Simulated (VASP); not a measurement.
**YHg: single point with PBEsol**

The system is YHg.

```xyz
2
Lattice="3.5525 0.0000 0.0000 0.0000 3.5525 0.0000 0.0000 0.0000 3.5525" Properties=species:S:1:pos:R:3 pbc="T T T"
Y     1.7762    1.7762    1.7762
Hg    0.0000    0.0000    0.0000
```

This cell differs from its parent crystal: volume scaled by 0.91.

```
Program                : VASP 6.6.1
Task                   : single point
Functional             : PBEsol
Potentials or basis    : VASP PAW PBE potentials, release 64 (Y_sv, Hg)
Cutoff                 : 520 eV
k mesh                 : 12 × 12 × 12
Occupations            : gaussian, width 0.1 eV
Spin                   : no spin polarisation
Dipole correction      : no
Further INCAR settings : ALGO = Normal; EDIFF = 1e-06; NBANDS = 18
```

The pressure is 8.6 GPa.

Levels at points of the mesh, in eV from the Fermi level:
| k point | band 8 | band 9 | band 10 | band 11 | band 12 | band 13 | band 14 | band 15 | band 16 | band 17 |
| --- | --- | --- | --- | --- | --- | --- | --- | --- | --- | --- |
| (0.00, 0.00, 0.00) | -7.44 | -7.44 | -7.44 | 0.26 | 0.26 | 4.30 | 4.30 | 4.30 | 4.87 | 4.87 |
| (0.50, 0.00, 0.00) | -7.56 | -7.36 | -5.07 | -3.94 | -0.14 | 1.05 | 1.05 | 3.96 | 5.42 | 9.55 |
| (0.50, 0.50, 0.00) | -7.77 | -6.93 | -4.74 | -0.51 | -0.51 | 0.67 | 3.24 | 3.24 | 5.37 | 6.36 |
| (0.50, 0.50, 0.50) | -6.92 | -6.92 | -2.36 | -2.36 | -2.36 | -1.76 | 5.52 | 5.52 | 6.16 | 6.16 |

Wall time 20 s on 1 thread of Intel(R) Xeon(R) 6975P-C (Granite Rapids), on a shared host, peak memory 0.23 GiB.

Caveat: the PAW data sets were made with another functional, which shifts forces and pressure a little; spin-orbit coupling is left out, which moves the levels of the heavy elements.
